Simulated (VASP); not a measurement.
# SnAu3 (P6_3/mmc) in VASP: single point with r2SCAN

Aim: the single point of SnAu3 with r2SCAN.

Everything below comes from runs of VASP 6.6.1. Logs are shortened: lines on timing, memory, paths and dates and some standing lists are left out, and cuts for length are marked.

### 1 The cell of the first run

It takes space group P6_3/mmc (No. 194, hexagonal). Conventional cell: a = 5.882 Å, b = 5.882 Å, c = 5.091 Å, α = 90.00°, β = 90.00°, γ = 120.00°. Sn (site symmetry -6m2) has 12 Au at 2.94 to 3.07 Å within 3.9 Å. Au (site symmetry mm2) has 8 Au at 2.92 to 3.05 Å and 4 Sn at 2.94 to 3.07 Å within 3.8 Å.

### 2 Single point, r2SCAN

File POSCAR:

```
SnAu3
1.0
    5.8817883304      0.0000000000      0.0000000000
   -2.9408941652      5.0937781138      0.0000000000
    0.0000000000      0.0000000000      5.0909064461
Sn Au
2 6
Direct
    0.3333333333      0.6666666667      0.7500000000
    0.6666666667      0.3333333333      0.2500000000
    0.1654442872      0.3308885743      0.2500000000
    0.6691114257      0.8345557128      0.2500000000
    0.1654442872      0.8345557128      0.2500000000
    0.8345557128      0.6691114257      0.7500000000
    0.3308885743      0.1654442872      0.7500000000
    0.8345557128      0.1654442872      0.7500000000
```

File INCAR.step1:

```
PREC = Accurate ; ENCUT = 550
ISMEAR = 0 ; SIGMA = 0.1
LREAL = F ; LASPH = T
NELM = 120 ; NBANDS = 57
GGA = PE ; ALGO = Normal
EDIFF = 1E-5 ; LWAVE = T
LCHARG = F ; GGA_COMPAT = F
```

File INCAR.step2:

```
PREC = Accurate ; ENCUT = 550
EDIFF = 1E-6 ; ISMEAR = 0
SIGMA = 0.1 ; LREAL = F
LASPH = T ; NELM = 120
ALGO = Normal ; ISIF = 2
LWAVE = F ; LCHARG = F
METAGGA = R2SCAN ; LMIXTAU = T
NBANDS = 57 ; ISTART = 1
GGA_COMPAT = F
```

File KPOINTS:

```
Automatic mesh
0
Gamma
  6 6 8
```

Potentials or basis: VASP PAW PBE potentials, release 64 (Sn_d, Au).

Command:

```
cat potpaw_PBE.64/Sn_d/POTCAR potpaw_PBE.64/Au/POTCAR > POTCAR
cp INCAR.step1 INCAR
mpirun -np 1 vasp_std > vasp.out
cp INCAR.step2 INCAR
mpirun -np 1 vasp_std > vasp.out
```

OUTCAR:

```text
PREC = Accurate
   ENCUT = 550
   EDIFF = 1E-6
   ISMEAR = 0
   LREAL = F
   LASPH = T
   NELM = 120
   ISIF = 2
   METAGGA = R2SCAN
   ISTART = 1

 ion  position               nearest neighbor table
   1  0.333  0.667  0.750-   7 2.94   8 2.94   8 2.94   7 2.94   6 2.94   6 2.94   5 3.07   5 3.07
                             3 3.07   3 3.07   4 3.07   4 3.07
   2  0.667  0.333  0.250-   4 2.94   5 2.94   4 2.94   5 2.94   3 2.94   3 2.94   8 3.07   8 3.07
                             6 3.07   6 3.07   7 3.07   7 3.07
   3  0.165  0.331  0.250-   4 2.92   5 2.92   2 2.94   2 2.94   5 2.96   4 2.96   7 3.05   7 3.05
                             8 3.05   8 3.05   1 3.07   1 3.07
   4  0.669  0.835  0.250-   3 2.92   5 2.92   2 2.94   2 2.94   3 2.96   5 2.96   6 3.05   6 3.05
                             8 3.05   8 3.05   1 3.07   1 3.07
   5  0.165  0.835  0.250-   3 2.92   4 2.92   2 2.94   2 2.94   3 2.96   4 2.96   7 3.05   7 3.05
                             6 3.05   6 3.05   1 3.07   1 3.07
   6  0.835  0.669  0.750-   7 2.92   8 2.92   1 2.94   1 2.94   8 2.96   7 2.96   4 3.05   4 3.05
                             5 3.05   5 3.05   2 3.07   2 3.07
   7  0.331  0.165  0.750-   6 2.92   8 2.92   1 2.94   1 2.94   6 2.96   8 2.96   3 3.05   3 3.05
                             5 3.05   5 3.05   2 3.07   2 3.07
   8  0.835  0.165  0.750-   6 2.92   7 2.92   1 2.94   1 2.94   6 2.96   7 2.96   4 3.05   4 3.05
                             3 3.05   3 3.05   2 3.07   2 3.07

  LATTYP: Found a hexagonal cell.
 ALAT       =     5.8817883304
 C/A-ratio  =     0.8655371734

  Lattice vectors:

 A1 = (   5.8817883304,   0.0000000000,   0.0000000000)
 A2 = (  -2.9408941652,   5.0937781138,   0.0000000000)
 A3 = (   0.0000000000,   0.0000000000,   5.0909064461)

Analysis of symmetry for initial positions (statically):
=====================================================================
 Subroutine PRICEL returns:
 Original cell was already a primitive cell.

 Routine SETGRP: Setting up the symmetry group for a
 hexagonal supercell.

 Subroutine GETGRP returns: Found 24 space group operations
 (whereof 12 operations were pure point group operations)
 out of a pool of 24 trial point group operations.

The static configuration has the point symmetry D_3d.
 The point group associated with its full space group is D_6h.

Analysis of symmetry for dynamics (positions and initial velocities):
=====================================================================
 Subroutine PRICEL returns:
 Original cell was already a primitive cell.

 Routine SETGRP: Setting up the symmetry group for a
 hexagonal supercell.

 Subroutine GETGRP returns: Found 24 space group operations
 (whereof 12 operations were pure point group operations)
 out of a pool of 24 trial point group operations.

The dynamic configuration has the point symmetry D_3d.
 The point group associated with its full space group is D_6h.

 Subroutine INISYM returns: Found 24 space group operations
 (whereof 12 operations are pure point group operations),
 and found     1 'primitive' translations

----------------------------------------------------------------------------------------

                                     Primitive cell

  volume of cell :     152.5262

  direct lattice vectors                    reciprocal lattice vectors
     5.881788330  0.000000000  0.000000000     0.170016319  0.098158967  0.000000000
    -2.940894165  5.093778114  0.000000000     0.000000000  0.196317935  0.000000000
     0.000000000  0.000000000  5.090906446     0.000000000  0.000000000  0.196428673

  length of vectors
     5.881788330  5.881788330  5.090906446     0.196317935  0.196317935  0.196428673

  position of ions in fractional coordinates (direct lattice)
     0.333333333  0.666666667  0.750000000
     0.666666667  0.333333333  0.250000000
     0.165444287  0.330888574  0.250000000
     0.669111426  0.834555713  0.250000000
     0.165444287  0.834555713  0.250000000
     0.834555713  0.669111426  0.750000000
     0.330888574  0.165444287  0.750000000
     0.834555713  0.165444287  0.750000000

  ion indices of the primitive-cell ions
   primitive index   ion index
                 1           1
                 2           2
                 3           3
                 4           4
                 5           5
                 6           6
                 7           7
                 8           8

----------------------------------------------------------------------------------------

 KPOINTS: Automatic mesh

Automatic generation of k-mesh.
 Grid dimensions read from file:
 generate k-points for:    6    6    8

 Generating k-lattice:

  Cartesian coordinates                     Fractional coordinates (reciprocal lattice)
     0.028336053  0.016359828  0.000000000     0.166666667  0.000000000  0.000000000
     0.000000000  0.032719656  0.000000000     0.000000000  0.166666667  0.000000000
     0.000000000  0.000000000  0.024553584     0.000000000  0.000000000  0.125000000

  Length of vectors
     0.032719656  0.032719656  0.024553584

  Shift w.r.t. Gamma in fractional coordinates (k-lattice)
     0.000000000  0.000000000  0.000000000

 Subroutine IBZKPT returns following result:
 ===========================================

 Found     35 irreducible k-points:

 Following reciprocal coordinates:
            Coordinates               Weight
  0.000000  0.000000  0.000000      1.000000
  0.166667  0.000000  0.000000      6.000000
  0.333333  0.000000  0.000000      6.000000
  0.500000  0.000000  0.000000      3.000000
  0.166667  0.166667  0.000000      6.000000
  0.333333  0.166667  0.000000     12.000000
[... 16 lines left out ...]
  0.166667  0.000000  0.375000     12.000000
  0.333333  0.000000  0.375000     12.000000
 [... further k-points ...]
   k-points           NKPTS =     35   k-points in BZ     NKDIM =     35   number of bands    NBANDS=     57
   number of dos      NEDOS =    301   number of ions     NIONS =      8
   total plane-waves  NPLWV =  92160
   dimension x,y,z NGX =    48 NGY =   48 NGZ =   40
   dimension x,y,z NGXF=    96 NGYF=   96 NGZF=   80
   ions per type =               2   6
   NGX,Y,Z   is equivalent  to a cutoff of  13.57, 13.57, 13.06 a.u.
   NGXF,Y,Z  is equivalent  to a cutoff of  27.13, 27.13, 26.12 a.u.
 SYSTEM =  unknown system
   PREC   = accura    normal or accurate (medium, high low for compatibility)
   ISTART =      1    job   : 0-new  1-cont  2-samecut
   ICHARG =      0    charge: 1-file 2-atom 10-const
   ISPIN  =      1    spin polarized calculation?
   LNONCOLLINEAR =      F non collinear calculations
   LSORBIT =      F    spin-orbit coupling
   LASPH  =      T    aspherical Exc in radial PAW
   ENCUT  =  550.0 eV  40.42 Ry    6.36 a.u.  11.25 11.25  9.73*2*pi/ulx,y,z
   NELM   =    120;   NELMIN=  2; NELMDL=  0     # of ELM steps
   EDIFF  = 0.1E-05   stopping-criterion for ELM
   LREAL  =      F    real-space projection
[... 7 lines left out ...]
   TEBEG  =    0.0;   TEEND  =   0.0 temperature during run
   PSTRESS=    0.0 pullay stress
   NELECT =      94.0000    total number of electrons
   NUPDOWN=      -1.0000    fix difference up-down
   EMIN   =  10.00;   EMAX   =-10.00  energy-range for DOS
   EFERMI =   0.00;   METHOD = LEGACY
   ISMEAR =     0;   SIGMA  =   0.10  broadening in eV -4-tet -1-fermi 0-gaus
   EFERMI_NEDOS =   21; number of points for ismear=-14 and -15
   IALGO  =     38    algorithm
   IMIX   =      4    mixing-type and parameters
     AMIX     =   0.40;   BMIX     =  1.00
     AMIX_MAG =   1.60;   BMIX_MAG =  1.00
  volume/ion in A,a.u.               =      19.07       128.66
  Fermi-wavevector in a.u.,A,eV,Ry     =   1.393165  2.632700 26.407672  1.940909
  Thomas-Fermi vector in A             =   2.516838
   LORBIT       =      0    0 simple, 1 ext, 2 COOP (PROOUT), +10 PAW based schemes
   METAGGA = R2SCAN    functional components
   LHFCALC =     F    Hartree Fock is set to
   AEXX    =    0.0000 exact exchange contribution
   IVDW    =     0    specifies the selected vdW correction
   LEPSILON=     F    determine dielectric tensor
   LRPA    =     F    only Hartree local field effects (RPA)
 non-spin polarized calculation
 Gauss-broadening in eV      SIGMA  =   0.10
  energy-cutoff  :      550.00
  volume of cell :      152.53
 maximum number of plane-waves:      4506
 NGX is ok and might be reduce to    48
   NGX = 23   NGY = 23   NGZ = 19

 number of electron      93.9999995 magnetization

 Free energy of the ion-electron system (eV)
  ---------------------------------------------------
  ext. energy  EPLUGINS =         0.00000000
  ---------------------------------------------------
  free energy    TOTEN  =      -353.03925338 eV

  energy without entropy =     -353.03028212  energy(sigma->0) =     -353.03476775

 E-fermi :   9.2289     XC(G=0): -13.0100

 val. band max:        9.2174627970   @ k =   0.3333   0.1667   0.1250
 cond. band min:       9.2994594471   @ k =   0.1667   0.0000   0.1250
 fundamental gap:      0.0819966501
 Fermi energy:         9.2288547808

 k-point     1 :       0.0000    0.0000    0.0000
  band No.  band energies     occupation
      1     -13.1452      2.00000
      2     -13.1352      2.00000
      3     -13.1171      2.00000
      4     -13.1171      2.00000
      5     -13.0995      2.00000
      6     -13.0995      2.00000
[... 49 lines left out ...]
     56      14.2145      0.00000
     57      14.6680      0.00000

 k-point     2 :       0.1667    0.0000    0.0000
  band No.  band energies     occupation
      1     -13.1437      2.00000
      2     -13.1348      2.00000
      3     -13.1172      2.00000
      4     -13.1159      2.00000
      5     -13.1002      2.00000
      6     -13.0992      2.00000
[... 49 lines left out ...]
     56      14.4073      0.00000
     57      14.4835      0.00000

 k-point     3 :       0.3333    0.0000    0.0000
  band No.  band energies     occupation
      1     -13.1403      2.00000
      2     -13.1343      2.00000
      3     -13.1174      2.00000
      4     -13.1131      2.00000
      5     -13.1022      2.00000
      6     -13.0986      2.00000
[... 1194 lines left out ...]
      1     -13.1393      2.00000
      2     -13.1358      2.00000
      3     -13.1156      2.00000
      4     -13.1149      2.00000
      5     -13.1093      2.00000
      6     -13.1092      2.00000
[... 49 lines left out ...]
     56      16.1598      0.00000
     57      17.7669      0.00000

 k-point    24 :       0.3333    0.0000    0.3750
  band No.  band energies     occupation
      1     -13.1368      2.00000
      2     -13.1344      2.00000
      3     -13.1146      2.00000
      4     -13.1120      2.00000
      5     -13.1078      2.00000
      6     -13.1077      2.00000
[... 49 lines left out ...]
     56      16.2360      0.00000
     57      16.3060      0.00000

 [... further k-points ...]
[... 5 lines left out ...]
  --------------------------------------------------------------------------------------
  -------------------------------------------------------------------------------------
  Total        0.1515277      0.1515277      0.1331047      0.0000000      0.0000000     -0.0000000
  in kB        1.5916882      1.5916882      1.3981686      0.0000000      0.0000000     -0.0000000
  external PRESSURE =       1.5271816 kB  Pullay stress =       0.0000000 kB

 VOLUME and BASIS-vectors are now :
 -----------------------------------------------------------------------------
  energy-cutoff  :      550.00
  volume of cell :      152.53
      direct lattice vectors                 reciprocal lattice vectors
     5.881788330  0.000000000  0.000000000     0.170016319  0.098158967  0.000000000
    -2.940894165  5.093778114  0.000000000     0.000000000  0.196317935  0.000000000
     0.000000000  0.000000000  5.090906446     0.000000000  0.000000000  0.196428673

 POSITION                                       TOTAL-FORCE (eV/Angst)
 -----------------------------------------------------------------------------------
     -0.00000      3.39585      3.81818        -0.000000      0.000000      0.000000
      2.94089      1.69793      1.27273        -0.000000      0.000000      0.000000
      0.00000      1.68547      1.27273        -0.000000      0.006548      0.000000
      1.48123      4.25104      1.27273        -0.005671     -0.003274      0.000000
     -1.48123      4.25104      1.27273         0.005671     -0.003274     -0.000000
      2.94089      3.40831      3.81818        -0.000000     -0.006548     -0.000000
      1.45966      0.84274      3.81818         0.005671      0.003274      0.000000
      4.42213      0.84274      3.81818        -0.005671      0.003274      0.000000
 -----------------------------------------------------------------------------------
    total drift:                                0.000000     -0.000000      0.000000

  FREE ENERGIE OF THE ION-ELECTRON SYSTEM (eV)
  ---------------------------------------------------
  free  energy   TOTEN  =      -353.0392533752 eV

  energy  without entropy=     -353.0302821160  energy(sigma->0) =     -353.03476775
```

It took 21 min on 1 thread of Oxide Virtual Turin-like, shared host; peak memory 0.45 GiB.

What came out:

| Property | Result |
| --- | --- |
| Free energy | -353.0393 eV |
| Pressure | 0.2 GPa |
| Largest force | 0.007 eV/Å |
| Band gap on the k mesh | zero (bands 47 and 48 overlap by 2.93 eV) |

Forces in eV/Å, atoms in the order of the input:
```
Sn   0.000  0.000  0.000
Sn   0.000  0.000  0.000
Au   0.000  0.007  0.000
Au  -0.006 -0.003  0.000
Au   0.006 -0.003  0.000
Au   0.000 -0.007  0.000
Au   0.006  0.003  0.000
Au  -0.006  0.003  0.000
```

Levels at points of the mesh, in eV from the Fermi level:
```csv
k point,band 45,band 46,band 47,band 48,band 49,band 50
"(0.00, 0.00, 0.00)",-1.34,-1.34,-0.44,-0.37,-0.37,2.66
"(0.50, 0.00, 0.00)",-0.79,-0.54,0.58,0.75,1.66,2.19
"(0.00, 0.00, 0.50)",-1.73,-1.73,-1.43,-1.43,0.67,0.67
"(0.50, 0.00, 0.50)",-1.72,-1.72,-0.73,-0.73,3.64,3.64
```

Caveat: the PAW data sets were made with another functional, which shifts forces and pressure a little; spin-orbit coupling is left out, which moves the levels of the heavy elements.

The gap in the log of VASP goes by the Fermi energy; the results here count the filled bands.